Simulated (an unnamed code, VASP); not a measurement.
## Cross-check of YZn between VASP and the unnamed code

One calculation is typed for both programs; each brings its own data sets and cutoff. How far apart do they land?

Method: plane waves, with VASP 6.6.1 beside it; relaxation of cell and atoms at PBE, in the unnamed code.

The database entry behind the starting cell differs from later determinations by our own check (rounded, about 0.2 % short), so it need not match the best structure at ambient conditions.

## 1. Starting point

Symmetry: Pm-3m, No. 221, cubic system. Conventional cell: a = 3.570 Å, b = 3.570 Å, c = 3.570 Å, α = 90.00°, β = 90.00°, γ = 90.00°. Y has 8 Zn at 3.09 Å nearest. Nearest to Zn lie 8 Y at 3.09 Å. Farther neighbours are not listed.

Coordinates:

```xyz
2
Lattice="3.5700 0.0000 0.0000 0.0000 3.5700 0.0000 0.0000 0.0000 3.5700" Properties=species:S:1:pos:R:3 pbc="T T T"
Y     0.0000    0.0000    0.0000
Zn    1.7850    1.7850    1.7850
```

## 2. VASP: relaxation of cell and atoms, PBE

The relaxed volume is the usual yardstick between codes: its relative difference is about their pressure difference at one cell divided by the bulk modulus.

Lines of VASP's logs that name or quote its potential files are left out.

Contents of INCAR:

```
SYSTEM = YZn
PREC = Accurate
ENCUT = 520
EDIFF = 1E-06
NELM = 100
ISMEAR = -1
SIGMA = 0.05
LREAL = .FALSE.
ALGO = Normal
GGA = PE
NBANDS = 17
LORBIT = 11
LWAVE = .FALSE.
LCHARG = .FALSE.
KPAR = 2
IBRION = 2
NSW = 60
ISIF = 3
EDIFFG = -0.01
```

Contents of POSCAR:

```
YZn
1.0
    3.5700000000      0.0000000000      0.0000000000
    0.0000000000      3.5700000000      0.0000000000
    0.0000000000      0.0000000000      3.5700000000
Y Zn
1 1
Direct
    0.0000000000      0.0000000000      0.0000000000
    0.5000000000      0.5000000000      0.5000000000
```

Contents of KPOINTS:

```
Automatic mesh
0
Gamma
6 6 6
0 0 0
```

Potentials, in the order of the species: Y_sv and Zn (PBE family, release 64).

On the command line:

```
> mpirun -np 2 vasp_std
```

Numbers of over 12 decimals in the logs are rounded to 6 here.

Log:

```text
[banner, memory and clock lines left out]
running    2 mpi-ranks, on    1 nodes
 distrk:  each k-point on    1 cores,    2 groups
 distr:  one band on    1 cores,    1 groups

 POSCAR found type information on POSCAR Y Zn
 POSCAR found :  2 types and       2 ions
 LDA part: xc-table for (Slater+PW92), standard interpolation
 POSCAR, INCAR and KPOINTS ok, starting setup
 FFT: planning ... GRIDC
 FFT: planning ... GRID_SOFT
 FFT: planning ... GRID
 WAVECAR not read
 entering main loop
       N       E                     dE             d eps       ncg     rms          rms(c)
DAV:   1     0.108684124819E+03    0.10868E+03   -0.11565E+04   680   0.157E+03
DAV:   2    -0.391356372875E+01   -0.11260E+03   -0.10989E+03   762   0.316E+02
DAV:   3    -0.861821450473E+01   -0.47047E+01   -0.46503E+01   855   0.623E+01
DAV:   4    -0.872682666695E+01   -0.10861E+00   -0.10830E+00   942   0.730E+00
DAV:   5    -0.872772563306E+01   -0.89897E-03   -0.89844E-03   864   0.638E-01    0.290E+01
DAV:   6    -0.835644786875E+01    0.37128E+00   -0.96310E-01   853   0.128E+01    0.176E+01
DAV:   7    -0.831824912851E+01    0.38199E-01   -0.60042E-01   950   0.558E+00    0.315E+00
DAV:   8    -0.830444279920E+01    0.13806E-01   -0.88682E-02   885   0.351E+00    0.749E-01
DAV:   9    -0.830106815432E+01    0.33746E-02   -0.26326E-02   769   0.131E+00    0.211E-01
DAV:  10    -0.830098546611E+01    0.82688E-04   -0.14856E-03   760   0.248E-01    0.855E-02
DAV:  11    -0.830099411726E+01   -0.86511E-05   -0.82768E-05   967   0.745E-02    0.137E-02
DAV:  12    -0.830099553412E+01   -0.14169E-05   -0.32798E-06   735   0.147E-02    0.193E-02
DAV:  13    -0.830099471131E+01    0.82280E-06   -0.18223E-06   575   0.951E-03
   1 F= -.83009947E+01 E0= -.82929348E+01  d E =-.830099E+01
 curvature:   0.00 expect dE= 0.000E+00 dE for cont linesearch  0.000E+00
 trial: gam= 0.00000 g(F)=  0.000E+00 g(S)=  0.140E-02 ort = 0.000E+00 (trialstep = 0.100E+01)
 search vector abs. value=  0.140E-02
 bond charge predicted
       N       E                     dE             d eps       ncg     rms          rms(c)
DAV:   1    -0.832899275885E+01   -0.27997E-01   -0.40038E-01   942   0.740E+00    0.126E+00
DAV:   2    -0.830466544134E+01    0.24327E-01   -0.96575E-02   707   0.412E+00    0.443E-01
DAV:   3    -0.830141243755E+01    0.32530E-02   -0.15911E-02  1058   0.941E-01    0.265E-01
DAV:   4    -0.830130628398E+01    0.10615E-03   -0.11959E-03  1176   0.245E-01    0.177E-01
DAV:   5    -0.830148092512E+01   -0.17464E-03   -0.49264E-04  1052   0.132E-01    0.445E-02
DAV:   6    -0.830149834117E+01   -0.17416E-04   -0.72337E-05  1164   0.633E-02    0.125E-02
DAV:   7    -0.830149757859E+01    0.76258E-06   -0.44051E-06   698   0.206E-02
   2 F= -.83014976E+01 E0= -.82934447E+01  d E =-.502867E-03
 trial-energy change:   -0.000503  1 .order   -0.000535   -0.001405    0.000335
 step:   0.7891(harm=  0.8076)  dis= 0.00000  next Energy=    -8.301533 (dE=-0.538E-03)
 bond charge predicted
       N       E                     dE             d eps       ncg     rms          rms(c)
DAV:   1    -0.830275645825E+01   -0.12581E-02   -0.17701E-02   934   0.154E+00    0.265E-01
DAV:   2    -0.830168109587E+01    0.10754E-02   -0.45522E-03   707   0.928E-01    0.928E-02
DAV:   3    -0.830153298827E+01    0.14811E-03   -0.69976E-04  1051   0.220E-01    0.570E-02
DAV:   4    -0.830152697038E+01    0.60179E-05   -0.60004E-05  1175   0.539E-02    0.370E-02
DAV:   5    -0.830153705864E+01   -0.10088E-04   -0.19544E-05  1104   0.256E-02    0.103E-02
DAV:   6    -0.830153940883E+01   -0.23502E-05   -0.34499E-06   939   0.120E-02    0.280E-03
DAV:   7    -0.830153943468E+01   -0.25852E-07   -0.21031E-07   354   0.352E-03
   3 F= -.83015394E+01 E0= -.82934860E+01  d E =-.544723E-03
 curvature:  -0.40 expect dE=-0.204E-07 dE for cont linesearch -0.204E-07
 trial: gam=-0.00599 g(F)=  0.167E-64 g(S)=  0.511E-07 ort = 0.847E-05 (trialstep = 0.958E+00)
 search vector abs. value=  0.102E-09
 reached required accuracy - stopping structural energy minimisation
```

Parts of OUTCAR (step 2):

```text
ion  position               nearest neighbor table
   1  0.000  0.000  0.000-   2 3.09   2 3.09   2 3.09   2 3.09   2 3.09   2 3.09   2 3.09   2 3.09

  LATTYP: Found a simple cubic cell.
 ALAT       =     3.5700000000

 Subroutine GETGRP returns: Found 48 space group operations
 (whereof 48 operations were pure point group operations)

The static configuration has the point symmetry O_h .

 Found     20 irreducible k-points:

   k-points           NKPTS =     20   k-points in BZ     NKDIM =     20   number of bands    NBANDS=     17

   dimension x,y,z NGX =    28 NGY =   28 NGZ =   28
   dimension x,y,z NGXF=    56 NGYF=   56 NGZF=   56

   ENCUT  =  520.0 eV  38.22 Ry    6.18 a.u.   6.64  6.64  6.64*2*pi/ulx,y,z

   NELECT =      23.0000    total number of electrons

 k-points in reciprocal lattice and weights: Automatic mesh
   0.00000000  0.00000000  0.00000000       0.005
   0.16666667  0.00000000  0.00000000       0.028
   0.33333333  0.00000000  0.00000000       0.028
   0.50000000  0.00000000  0.00000000       0.014
   0.16666667  0.16666667  0.00000000       0.056
   0.33333333  0.16666667  0.00000000       0.111
   0.50000000  0.16666667  0.00000000       0.056
   0.33333333  0.33333333  0.00000000       0.056
   0.50000000  0.33333333  0.00000000       0.056
[...]
0.50000000  0.50000000  0.33333333       0.028
   0.50000000  0.50000000  0.50000000       0.005

 average (electrostatic) potential at core
       1 -37.6926       2 -36.2279

 E-fermi :   3.1818

 k-point     1 :       0.0000    0.0000    0.0000
  band No.  band energies     occupation
    ...
      8      -3.7233      2.00000
      9      -3.7233      2.00000
     10      -3.7233      2.00000
     11       3.1173      1.56863
     12       3.1173      1.56863
     13       7.3697      0.00000
     14       7.3697      0.00000
     15       7.3697      0.00000
     16       7.8336      0.00000
     17       7.8336      0.00000

 k-point     2 :       0.1667    0.0000    0.0000
  band No.  band energies     occupation
    ...
      8      -3.7312      2.00000
      9      -3.7184      2.00000
     10      -3.4396      2.00000
     11       2.9197      1.98947
     12       3.2164      0.66757
     13       6.0097      0.00000
     14       6.0097      0.00000
     15       6.9557      0.00000
     16       7.3997      0.00000
     17       9.4694      0.00000

 k-point     3 :       0.3333    0.0000    0.0000
  band No.  band energies     occupation
    ...
      7      -3.7465      2.00000
      8      -3.7465      2.00000
      9      -3.7085      2.00000
     10      -2.3092      2.00000
     11       1.4854      2.00000
     12       3.4398      0.01143
     13       4.9496      0.00000
     14       4.9496      0.00000
     15       7.4594      0.00000
     16       7.4617      0.00000
    ...

  Total        0.0008402      0.0008402      0.0008402     -0.0000000      0.0000000     -0.0000000
  in kB        0.0293512      0.0293512      0.0293512     -0.0000000      0.0000000     -0.0000000
  external PRESSURE =       0.0293512 kB  Pullay stress =       0.0000000 kB

  energy-cutoff  :      520.00
  volume of cell :       45.86
      direct lattice vectors                 reciprocal lattice vectors
     3.579468209  0.000000000  0.000000000     0.279371108 -0.000000000 -0.000000000
     0.000000000  3.579468209  0.000000000    -0.000000000  0.279371108  0.000000000
     0.000000000 -0.000000000  3.579468209    -0.000000000  0.000000000  0.279371108

 POSITION                                       TOTAL-FORCE (eV/Angst)
 -----------------------------------------------------------------------------------
      0.00000      0.00000      0.00000        -0.000000      0.000000      0.000000
      1.78973      1.78973      1.78973         0.000000     -0.000000      0.000000
 -----------------------------------------------------------------------------------
    total drift:                                0.000000      0.000000      0.000000

  FREE ENERGIE OF THE ION-ELECTRON SYSTEM (eV)
  ---------------------------------------------------
  free  energy   TOTEN  =        -8.3015394347 eV

  energy  without entropy=       -8.2854326613  energy(sigma->0) =       -8.29348605

 reached required accuracy - stopping structural energy minimisation

 total charge
# of ion       s       p       d       f       tot
--------------------------------------------------
    1        2.226   6.314   0.926   0.017   9.483
    2        0.668   0.418   9.684   0.000  10.770
--------------------------------------------------
tot          2.894   6.732  10.610   0.017  20.253

[... 3 further parts left out ...]
```

CONTCAR:

```
YZn
   1.00000000000000
     3.5794682093755941    0.0000000000000000    0.0000000000000000
     0.0000000000000000    3.5794682093755941    0.0000000000000000
     0.0000000000000000   -0.0000000000000000    3.5794682093755941
  Y               Zn
     1     1
Direct
     0.0000000000000000    0.0000000000000000    0.0000000000000000
     0.5000000000000000    0.5000000000000000    0.5000000000000000
```

This run has no spin polarisation. Its electron count is odd, so without a moment it is a metal by construction. The k-mesh is coarse for a metal. The run keeps the 48 symmetry operations of its start, so it cannot find a distortion of lower symmetry.

## 3. The unnamed code: relaxation of cell and atoms, PBE

The unnamed code runs on its default PAW (the set named soft_2) files.

The same cell, functional, mesh and smearing now go to the unnamed code, which takes its cutoff from its data sets.

Contents of input.yaml:

```yaml
crystal:
  lattice:
    - [3.57, 0.0, 0.0]
    - [0.0, 3.57, 0.0]
    - [0.0, 0.0, 3.57]
  atoms:
    - { symbol: "Y", position: [0.0, 0.0, 0.0] }
    - { symbol: Zn, position: [0.5, 0.5, 0.5] }
hamiltonian:
  xc: pbe
  pseudopotentials: { kind: paw }
kpoints:
  mp_grid: { grid: [6, 6, 6] }
scf:
  occupations: { method: fermi_dirac, width: 0.05 }
relax:
  f_tol: 0.01
  max_steps: 60
  cell: { stress_tol: 0.05 }
output:
  forces: true
  stress: true
```

On the command line:

```
> dft run input.yaml --threads 4 --pin off --max-ram 9216MiB --backend cpu --events-out ev --progress --plain --runs-dir out
```

Log:

```text
Engine: dft, x86_64-unknown-linux-gnu
Pseudopotentials: kind: paw
Pseudopotential: Y, paw, valence charge 11, recommended cutoff 420 eV (normal), Y.paw
Pseudopotential: Zn, paw, valence charge 12, recommended cutoff 420 eV (normal), Zn.paw
Functional definition: PBE
  parameter kappa = 0.804
  parameter beta = 0.066725
  exchange = pbe_x(kappa = kappa, mu = beta*pi^2/3)
  correlation = pbe_c(beta = beta)
Crystal: 2 atoms, lattice volume = 45.499 Å³
Basis set: ecut = 420 eV, 895 PW (Γ), exchange–correlation on 48×48×48 points (8 copies of the dense FFT grid, shifted against one another)
Bands: 16, of which v1, the nominal top of the filled ones, is band 12 counted from 1 (11 counted from 0)
Symmetry: 48 space group operations
Space group: Pm-3m (ITA 221), of the structure as read, at distance tolerance 3.6e-5 Å
k-points: 20 of 216
Non-local potential: Y, projectors of the file, l = 0: 3, l = 1: 2, l = 2: 2, l = 3: 1
Non-local potential: Zn, projectors of the file, l = 0: 2, l = 1: 2, l = 2: 3, l = 3: 1
PAW form: soft (Blöchl's): semilocal exchange-correlation on the pseudo side does not see the compensation charge
PAW one-centre angular grid: Y, 590 points (default); XC on 64 Gauss nodes
PAW one-centre angular grid: Zn, 590 points (default); XC on 64 Gauss nodes
Initial density: superposition of atomic densities (neutral atoms: chi_scale 0, normalization atom), corrected by the library's trained network
Initial wavefunctions: pseudopotential atomic-orbital guess
Functional: x = pbe(κ = 0.804, μ = 0.219515), c = pbe(β = 0.066725)
SCF iter   1: F=—  HF=-7168.458567 eV  |F-HF|=—  |Δ(HF+E_count)|=         —  Δρ=2.33e-3  dr2=1.96e-3  ethr=1.77e-3  ⟨swp⟩=5.7  Hψ=1555  notcnv=0
preconditioner: auto → none  [metal: Δε(μ)=0.081 eV  Ē_g=13.035 eV  σ=0.050 eV  W_gap=0.36  n_scr=6 (ndim 8)  ℏωp=25.2 eV  f_vac=0.000  D(μ)=1.95/eV (n_scr^D=18)  sad-step TF]
SCF iter   2: F=—  HF=-7168.457866 eV  |F-HF|=—  |Δ(HF+E_count)|=   7.01e-4  Δρ=1.36e-3  dr2=6.40e-4  ethr=8.54e-6  ⟨swp⟩=2.5  Hψ=676  notcnv=0
SCF iter   3: F=—  HF=-7168.458016 eV  |F-HF|=—  |Δ(HF+E_count)|=   1.50e-4  Δρ=9.15e-4  dr2=2.37e-4  ethr=2.78e-6  ⟨swp⟩=2.0  Hψ=473  notcnv=0
SCF iter   4: F=—  HF=-7168.457898 eV  |F-HF|=—  |Δ(HF+E_count)|=   1.18e-4  Δρ=1.89e-4  dr2=7.92e-6  ethr=1.03e-6  ⟨swp⟩=2.0  Hψ=435  notcnv=0
SCF iter   5: F=—  HF=-7168.457914 eV  |F-HF|=—  |Δ(HF+E_count)|=   1.53e-5  Δρ=3.49e-5  dr2=3.60e-7  ethr=3.44e-8  ⟨swp⟩=2.6  Hψ=564  notcnv=0
SCF iter   6: F=-7168.457914 eV  HF=-7168.457914 eV  |F-HF|=1.19e-9  |Δ(HF+E_count)|=   9.28e-9  Δρ=8.99e-6  dr2=1.96e-8  ethr=4.35e-10  ⟨swp⟩=4.0  Hψ=1064  notcnv=0
SCF 1 converged in 6 iterations: F = -7168.457914 eV  dr2 = 1.96e-8
  greatest PAW one-centre occupation: 0.993 electrons in one spin orbital (limit 2), on the Y atom at site 0 (counted from 0), in its partial waves of l = 0
relax step   1: F+E_penalty+E_count = -7168.45791369 eV  Δ(F+E_penalty+E_count) = +0.000e0 eV  max|allowed force component| = 1.417e-29 eV/Å  Δτ_max = 0.0000 Å  P = +0.500 GPa  Ω = 45.499 Å³  (6 SCF iters, dr2 threshold 1.00e-7 eV, accepted)
[...]
relax step   2: F+E_penalty+E_count = -7168.45829986 eV  Δ(F+E_penalty+E_count) = -3.862e-4 eV  max|allowed force component| = 1.972e-30 eV/Å  Δτ_max = 0.0000 Å  P = -0.190 GPa  Ω = 46.010 Å³  energy of the carried Pulay correction = -9.751e-5 eV  (4 SCF iters, dr2 threshold 2.00e-7 eV, accepted)
[...]
relax step   3: F+E_penalty+E_count = -7168.45841223 eV  Δ(F+E_penalty+E_count) = -1.124e-4 eV  max|allowed force component| = 1.657e-29 eV/Å  Δτ_max = 0.0000 Å  P = -0.003 GPa  Ω = 45.868 Å³  energy of the carried Pulay correction = -7.058e-5 eV  (4 SCF iters, dr2 threshold 9.00e-8 eV, accepted)
[...]
relax step   4: F+E_penalty+E_count = -7168.45848676 eV  Δ(F+E_penalty+E_count) = -7.453e-5 eV  max|allowed force component| = 1.959e-29 eV/Å  Δτ_max = 0.0000 Å  P = -0.002 GPa  Ω = 45.868 Å³  stress off target by 2.30e-3 GPa  SCF on the basis re-selected at this cell (its energy is not comparable with the rows above)  (5 SCF iters)
basis re-selected at this cell: Δ(F+E_penalty+E_count) = -7.453e-5 eV, ΔP = +0.000 GPa vs the last step (what re-selecting the basis moved, of the pressure what is left beyond the Pulay correction that the steps carried, after the strain that the cell walked since its last selection, with what the two solves' SCF thresholds leave and, on support functions, any second-order correction that the steps lacked; it is no m [...]
SCF converged after 5 iterations
Free energy (F): -7168.458487 eV
Harris-Foulkes:  -7168.458487 eV  (|F-HF|=2.73e-12)
Internal energy: -7168.442381 eV  (E = F + TS)
E sigma→0 (E₀):  -7168.450434 eV
Entropy (-TS):   -0.016106 eV (-8.053 meV/atom)
Fermi energy:    10.333831 eV
--- Per-component energies (eV) ---
  E_band       = -65.779828
  E_kinetic    = 436.034825
  E_local      = -2263.702378  (includes V_loc(G=0)·N_el)
  E_nonlocal   = 658.237493
  E_hartree    = 898.767695
  E_xc         = -311.438096
  E_vxc        = -252.105742  (∫ρ·V_xc dr)
  E_paw        = -4648.231705  (= ΣΔE_a)
  E_vpaw       = -441.779065  (= ΣTr[D̂ρ^β])
  E_aug_tail   = -0.000360  (compensation charges beyond the density's cutoff)
  E_ewald      = -1938.109856
  E_smearing   = -0.016106  (= −TS)
  E_closure    = 0.000000  (closes the sum)
  Σ components = -7168.458487   (vs F -7168.458487, Δ=0.00e0)
--- Forces (eV/Å), atoms counted from 1 ---
  atom   1  Y     -0.00000000     0.00000000    -0.00000000
  atom   2  Zn     0.00000000    -0.00000000     0.00000000
  max |Σ_I F_I| component: 3.66e-29 eV/Å
--- Stress (GPa, compression-positive) ---
       -0.002298      -0.000000      -0.000000
       -0.000000      -0.002298       0.000000
       -0.000000       0.000000      -0.002298
  P = ⅓ Tr σ = -0.0023 GPa (-0.023 kbar)
--- Relaxed structure (3 steps of the walk, 3 accepted, 1 SCFs on fresh bases) ---
  F+E_penalty+E_count = -7168.45848676 eV   max|allowed force component| = 1.959e-29 eV/Å   (the final SCF, on the basis selected at the relaxed cell)
  cell:  # Å, volume = 45.8684 Å³
    - [3.579628, 0, 0]
    - [0, 3.579628, 0.0]
    - [0, 0, 3.579628]
  atoms:
    - { symbol: Y, position: [0, 0, 0.0] }
    - { symbol: Zn, position: [0.500000, 0.500000, 0.500000] }
```

It took 0.97 s on 4 threads of Intel Xeon Platinum 8375C at 2.90GHz (Ice Lake), shared host; peak memory 0.37 GiB.

## 4. Side by side

Known differences besides the PAW data sets themselves: both relaxations stop at a tolerance, which leaves soft axes loose, and VASP keeps its plane-wave basis; the cutoff is 420 eV in the unnamed code and 520 eV in VASP; VASP leaves aspherical gradient terms in its spheres out (LASPH is not set), the unnamed code keeps them; the unnamed code adds a Pulay correction to the stress that steers its cell, VASP none. Total energies have different zeros and are not compared.

Compared:

```tsv
quantity	unnamed code	VASP	difference
volume (Å³)	45.87	45.86	+0.01 %
edge a after relaxation, in the typed setting (Å)	3.580	3.579	+0.00 %
```

The walks stopped with 0.00 GPa left in the unnamed code and 0.00 GPa in VASP; each walk ends within a tolerance, so the volume difference is uncertain by about these residues over the bulk modulus, most in soft cells.

## 5. What came out

```json
{
 "difference in volume (relaxation of cell and atoms, PBE)": "0.013 %"
}
```

The difference in volume is 0.013 % (relaxation of cell and atoms, PBE), within the 1.2 % picked in this series as the mark of a large difference, as far as the stopping tolerances let one tell. How closely two codes agree says nothing of how well the functional describes the real material.

[Lines on the potential files, build, host, timing and source positions are cut from VASP's logs without a mark.]

[Logs are printed without paths, hosts, clocks, repeated set-up lines and the standing remarks that a program may print on its own settings, such as how far it seeks lower states.]

[Hosts, paths, dates, database ids (printed as entryN), source tags and the programs' standing remarks are cut or masked in the printed files.]
